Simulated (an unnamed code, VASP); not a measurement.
# ZrS2 in two plane-wave programs, part 2 of 2

Aim: how closely do two programs agree when they are given the same cell, functional and k mesh? The cell is taken from a series of runs on this material, whose earlier steps may have relaxed, scaled, displaced or heated it; both programs get it as it stands.

VASP 6.6.1 and the unnamed code.

So far: The starting structure; the unnamed code: relaxation of cell and atoms, PBEsol.

**3. VASP: relaxation of cell and atoms, PBEsol**

Level of this step: PBEsol; plane waves and PAW (Zr_sv, S) (VASP).

The same cell, functional and mesh now go to VASP, with its own data sets.

Lines of VASP's logs that name or quote its potential files are left out.

The input, INCAR:

```
SYSTEM = ZrS2
PREC = Accurate
ENCUT = 500
EDIFF = 1E-07
NELM = 120
ISMEAR = 0
SIGMA = 0.01
LREAL = .FALSE.
ALGO = Normal
GGA = PS
NBANDS = 18
LASPH = .TRUE.
LORBIT = 11
LWAVE = .FALSE.
LCHARG = .FALSE.
ISIF = 3
IBRION = 2
NSW = 80
EDIFFG = -0.005
GGA_COMPAT = .FALSE.
NELMIN = 4
EFERMI = MIDGAP
```

The input, POSCAR:

```
ZrS2
1.0
    3.6281960000      0.0000000000      0.0000000000
   -1.8140980000      3.1421100000      0.0000000000
    0.0000000000      0.0000000000      5.8854410000
Zr S
1 2
Direct
    0.0000000000      0.0000000000      0.0000000000
    0.6666666667      0.3333333333      0.7531456012
    0.3333333333      0.6666666667      0.2468543988
```

The input, KPOINTS:

```
Automatic mesh
0
Gamma
9 9 6
0 0 0
```

Potentials, in the order of the species: Zr_sv and S (PBE family, release 64).

Launch:

```bash
mpirun -np 1 vasp_std
```

Numbers of over 12 decimals in the logs are rounded to 6 here.

Output:

```text
[banner, memory and clock lines left out]
running    1 mpi-ranks, on    1 nodes
 distrk:  each k-point on    1 cores,    1 groups
 distr:  one band on    1 cores,    1 groups

 POSCAR found type information on POSCAR ZrS
 POSCAR found :  2 types and       3 ions
|                                                                             |
|               ----> ADVICE to this user running VASP <----                  |
|                                                                             |
|     You enforced a specific xc type in the INCAR file but a different       |
|     [... a line on the potential file left out ...]
|     I HOPE YOU KNOW WHAT YOU ARE DOING!                                     |
|                                                                             |

 LDA part: xc-table for (Slater+PW92), standard interpolation
 POSCAR, INCAR and KPOINTS ok, starting setup
 FFT: planning ... GRIDC
 FFT: planning ... GRID_SOFT
 FFT: planning ... GRID
 WAVECAR not read
 entering main loop
       N       E                     dE             d eps       ncg     rms          rms(c)
DAV:   1     0.163123872679E+03    0.16312E+03   -0.11843E+04  2232   0.120E+03
DAV:   2    -0.149672931320E+02   -0.17809E+03   -0.17494E+03  2884   0.285E+02
DAV:   3    -0.242153485559E+02   -0.92481E+01   -0.92067E+01  3658   0.597E+01
DAV:   4    -0.244948922335E+02   -0.27954E+00   -0.27932E+00  3314   0.853E+00
DAV:   5    -0.244995034135E+02   -0.46112E-02   -0.46103E-02  3380   0.104E+00    0.171E+01
DAV:   6    -0.226399647446E+02    0.18595E+01   -0.59126E+00  2548   0.140E+01    0.801E+00
DAV:   7    -0.225610906476E+02    0.78874E-01   -0.58222E-01  3296   0.424E+00    0.358E+00
DAV:   8    -0.225601935896E+02    0.89706E-03   -0.76979E-02  2902   0.171E+00    0.738E-01
DAV:   9    -0.225595018240E+02    0.69177E-03   -0.92019E-03  2648   0.645E-01    0.464E-01
DAV:  10    -0.225596897427E+02   -0.18792E-03   -0.22628E-03  2970   0.347E-01    0.271E-01
DAV:  11    -0.225596018655E+02    0.87877E-04   -0.27483E-04  2788   0.119E-01    0.485E-02
DAV:  12    -0.225596184950E+02   -0.16630E-04   -0.75383E-05  2692   0.512E-02    0.356E-02
DAV:  13    -0.225596148828E+02    0.36121E-05   -0.96073E-06  2832   0.169E-02    0.108E-02
DAV:  14    -0.225596148661E+02    0.16711E-07   -0.85372E-07  3096   0.481E-03
   1 F= -.22559615E+02 E0= -.22559615E+02  d E =-.225596E+02
[...]
2 F= -.22559620E+02 E0= -.22559620E+02  d E =-.510606E-05
[...]
3 F= -.22559625E+02 E0= -.22559625E+02  d E =-.997662E-05
 curvature:  -0.30 expect dE=-0.293E-05 dE for cont linesearch -0.241E-08
 trial: gam= 0.26826 g(F)=  0.182E-05 g(S)=  0.800E-05 ort = 0.529E-06 (trialstep = 0.917E+00)
 search vector abs. value=  0.126E-04
 bond charge predicted
       N       E                     dE             d eps       ncg     rms          rms(c)
DAV:   1    -0.225596480720E+02   -0.23251E-04   -0.89978E-04  2296   0.238E-01    0.379E-02
DAV:   2    -0.225596341128E+02    0.13959E-04   -0.60746E-05  2658   0.590E-02    0.132E-02
DAV:   3    -0.225596299924E+02    0.41204E-05   -0.11205E-05  3132   0.251E-02    0.675E-03
DAV:   4    -0.225596302647E+02   -0.27233E-06   -0.13897E-06  3398   0.677E-03    0.454E-03
DAV:   5    -0.225596307115E+02   -0.44678E-06   -0.18602E-07  2108   0.245E-03    0.219E-03
DAV:   6    -0.225596310943E+02   -0.38285E-06   -0.26917E-07  2810   0.255E-03    0.517E-04
DAV:   7    -0.225596311208E+02   -0.26468E-07   -0.12409E-08  1208   0.757E-04
   4 F= -.22559631E+02 E0= -.22559631E+02  d E =-.627803E-05
 trial-energy change:   -0.000006  1 .order   -0.000006   -0.000009   -0.000004
 step:   1.5633(harm=  1.5633)  dis= 0.00062  next Energy=   -22.559633 (dE=-0.779E-05)
 reached required accuracy - stopping structural energy minimisation
```

Parts of OUTCAR (step 3):

```text
ion  position               nearest neighbor table
   1  0.000  0.000  0.000-   2 2.55   3 2.55   2 2.55   3 2.55   2 2.55   3 2.55
   2  0.667  0.333  0.753-   1 2.55   1 2.55   1 2.55
   3  0.333  0.667  0.247-   1 2.55   1 2.55   1 2.55

  LATTYP: Found a hexagonal cell.
 ALAT       =     3.6281960000
 C/A-ratio  =     1.6221397631

 Subroutine GETGRP returns: Found 12 space group operations
 (whereof 12 operations were pure point group operations)

The static configuration has the point symmetry D_3d.

 Found     62 irreducible k-points:

   k-points           NKPTS =     62   k-points in BZ     NKDIM =     62   number of bands    NBANDS=     18

   dimension x,y,z NGX =    28 NGY =   28 NGZ =   48
   dimension x,y,z NGXF=    56 NGYF=   56 NGZF=   96

   ENCUT  =  500.0 eV  36.75 Ry    6.06 a.u.   6.62  6.62 10.73*2*pi/ulx,y,z

   NELECT =      24.0000    total number of electrons

 k-points in reciprocal lattice and weights: Automatic mesh
   0.00000000  0.00000000  0.00000000       0.002
   0.11111111 -0.00000000  0.00000000       0.012
   0.22222222  0.00000000  0.00000000       0.012
   0.33333333 -0.00000000  0.00000000       0.012
   0.44444444  0.00000000  0.00000000       0.012
   0.11111111  0.11111111  0.00000000       0.012
   0.22222222  0.11111111  0.00000000       0.025
   0.33333333  0.11111111  0.00000000       0.025
   0.44444444  0.11111111  0.00000000       0.012
[...]
0.33333333  0.22222222  0.50000000       0.025
   0.33333333  0.33333333  0.50000000       0.004

 average (electrostatic) potential at core
       1 -78.8135       2 -85.7925       3 -85.7925

 E-fermi :   5.1369

 k-point     1 :       0.0000    0.0000    0.0000
  band No.  band energies     occupation
    ...
      8       1.9084      2.00000
      9       1.9084      2.00000
     10       4.6642      2.00000
     11       4.6642      2.00000
     12       4.7141      2.00000
     13       6.2639      0.00000
     14       6.2639      0.00000
     15       6.9739      0.00000
     16       9.6744      0.00000
     17       9.6744      0.00000
    ...

 k-point     2 :       0.1111   -0.0000    0.0000
  band No.  band energies     occupation
    ...
      8       1.7658      2.00000
      9       1.9879      2.00000
     10       3.8343      2.00000
     11       4.3026      2.00000
     12       4.7324      2.00000
     13       6.3399      0.00000
     14       6.6804      0.00000
     15       7.1266      0.00000
     16       9.3297      0.00000
     17       9.6499      0.00000
    ...

 k-point     3 :       0.2222    0.0000    0.0000
  band No.  band energies     occupation
    ...
      8       1.5729      2.00000
      9       2.1551      2.00000
     10       2.4472      2.00000
     11       3.7922      2.00000
     12       4.4038      2.00000
     13       6.1404      0.00000
     14       7.3044      0.00000
     15       7.5542      0.00000
     16       9.5459      0.00000
     17       9.7822      0.00000
    ...

  Total       -0.0043053     -0.0043053     -0.0067840      0.0000000      0.0000000     -0.0000000
  in kB       -0.1028013     -0.1028013     -0.1619876      0.0000000      0.0000000     -0.0000000
  external PRESSURE =      -0.1225301 kB  Pullay stress =       0.0000000 kB

  energy-cutoff  :      500.00
  volume of cell :       67.10
      direct lattice vectors                 reciprocal lattice vectors
     3.627735885  0.000000000  0.000000000     0.275654025  0.159148921 -0.000000000
    -1.813867943  3.141711529 -0.000000000    -0.000000000  0.318297842 -0.000000000
     0.000000000  0.000000000  5.887232113    -0.000000000  0.000000000  0.169859109

 POSITION                                       TOTAL-FORCE (eV/Angst)
 -----------------------------------------------------------------------------------
      1.81387      3.14171      5.88723        -0.000000     -0.000000      0.000000
      1.81387      1.04724      4.43316        -0.000000      0.000000     -0.003266
     -0.00000      2.09447      1.45407         0.000000     -0.000000      0.003266
 -----------------------------------------------------------------------------------
    total drift:                               -0.000000      0.000000      0.000000

  FREE ENERGIE OF THE ION-ELECTRON SYSTEM (eV)
  ---------------------------------------------------
  free  energy   TOTEN  =       -22.5596311208 eV

  energy  without entropy=      -22.5596311208  energy(sigma->0) =      -22.55963112

 reached required accuracy - stopping structural energy minimisation

 total charge
# of ion       s       p       d       tot
------------------------------------------
    1        2.177   6.024   1.478   9.680
    2        1.340   2.393   0.000   3.734
    3        1.340   2.393   0.000   3.734
--------------------------------------------------
tot          4.858  10.811   1.478  17.147

[... 3 further parts left out ...]
```

CONTCAR:

```
ZrS2
   1.00000000000000
     3.6277358851426067    0.0000000000000000    0.0000000000000000
    -1.8138679425713033    3.1417115288090338   -0.0000000000000000
     0.0000000000000000    0.0000000000000000    5.8872321127102225
  Zr              S
     1     2
Direct
     1.0000000000000000    1.0000000000000000    1.0000000000000000
     0.6666666667000030    0.3333333332999970    0.7530132588564630
     0.3333333332999970    0.6666666667000030    0.2469867411435370
```

**4. Side by side**

Known differences besides the potentials themselves: fixed occupations in the unnamed code, narrow Gaussian smearing in VASP; the cutoff is 420 eV in the unnamed code and 500 eV in VASP; the unnamed code makes its cores anew for this functional, VASP keeps those of its PBE data sets; the unnamed code adds a Pulay correction to the stress that steers its cell, VASP none. Total energies have different zeros and are not compared.

The two programs side by side:

| quantity | unnamed code | VASP | difference |
| --- | --- | --- | --- |
| volume (Å³) | 67.10 | 67.10 | -0.01 % |
| edge a after relaxation, in the typed setting (Å) | 3.628 | 3.628 | +0.01 % |
| edge c after relaxation, in the typed setting (Å) | 5.885 | 5.887 | -0.03 % |

**5. Outcome**

| Item | Value |
| --- | --- |
| difference in edge c after relaxation, in the typed setting (relaxation of cell and atoms, PBEsol) | -0.031 % |

The difference in edge c after relaxation, in the typed setting is -0.031 % (relaxation of cell and atoms, PBEsol), within the 1.2 % picked in this series as the mark of a large difference, as far as the stopping tolerances let one tell. How closely two codes agree says nothing of how well the functional describes the real material.

[Lines on the potential files, build, host, timing and source positions are cut from VASP's logs without a mark.]

[Logs are printed without paths, hosts, clocks, repeated set-up lines and the standing remarks that a program may print on its own settings, such as how far it seeks lower states.]

[Hosts, paths, dates, database ids (printed as entryN), source tags and the programs' standing remarks are cut or masked in the printed files.]

[VASP runs that did not converge can be left out without a line of their own.]
